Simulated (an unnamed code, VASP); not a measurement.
**YSe: VASP beside the unnamed code**

```xyz
2
Lattice="0.0000 2.8444 2.8444 2.8444 0.0000 2.8444 2.8444 2.8444 0.0000" Properties=species:S:1:pos:R:3 pbc="T T T"
Y     2.8444    2.8444    2.8444
Se    0.0000    0.0000    0.0000
```

Alike in both runs: functional PBEsol; k mesh 12 × 12 × 12; occupations gaussian, width 0.1 eV; no spin polarisation.

The unnamed code relaxed the structure, and its values are those at the end. VASP's run is a single point on that final structure, the one shown.

|  | VASP | unnamed code |
| --- | --- | --- |
| version | VASP 6.6.1 | unnamed code |
| potentials or method | VASP PAW PBE potentials, release 64 (Y_sv, Se) | scalar-relativistic, plane waves, PAW |
| plane-wave cutoff (eV) | 520 | 420 |
| valence electrons in the cell | 17 | 27 |

|  | VASP | unnamed code | unnamed code less VASP |
| --- | --- | --- | --- |
| gap on the k mesh at the Fermi level (eV) | none | none | - |
| pressure (GPa) | 0.1 | 0.0 | -0.07 |

A gap of «none» marks a metal or a gap that the smearing closes. With one functional, cell and mesh, what is left measures potentials, basis and numerics. The two sets of potentials don't hold the same shells in valence.

Caveats: the PAW data sets were made with another functional, which shifts forces and pressure a little (VASP).

How long it took:

|  | VASP | unnamed code |
| --- | --- | --- |
| wall time | not given | 9.6 s |
| run on | 1 core | 1 thread |
| processor | Intel Xeon Platinum 8375C (Ice Lake) | Intel Xeon 6975P-C (Granite Rapids) |
| launch command | `mpirun -np 1 vasp_std > vasp.out` | `dft run input.yaml --threads 1 --pin off --max-ram 2560MiB --backend cpu --events-out ev --progress --plain --runs-dir out` |

Each run was timed once on a shared host, so it is rough. The unnamed code's time covers its whole relaxation, of 5 steps. The unnamed code was a development build. These times show the scale of the cost.
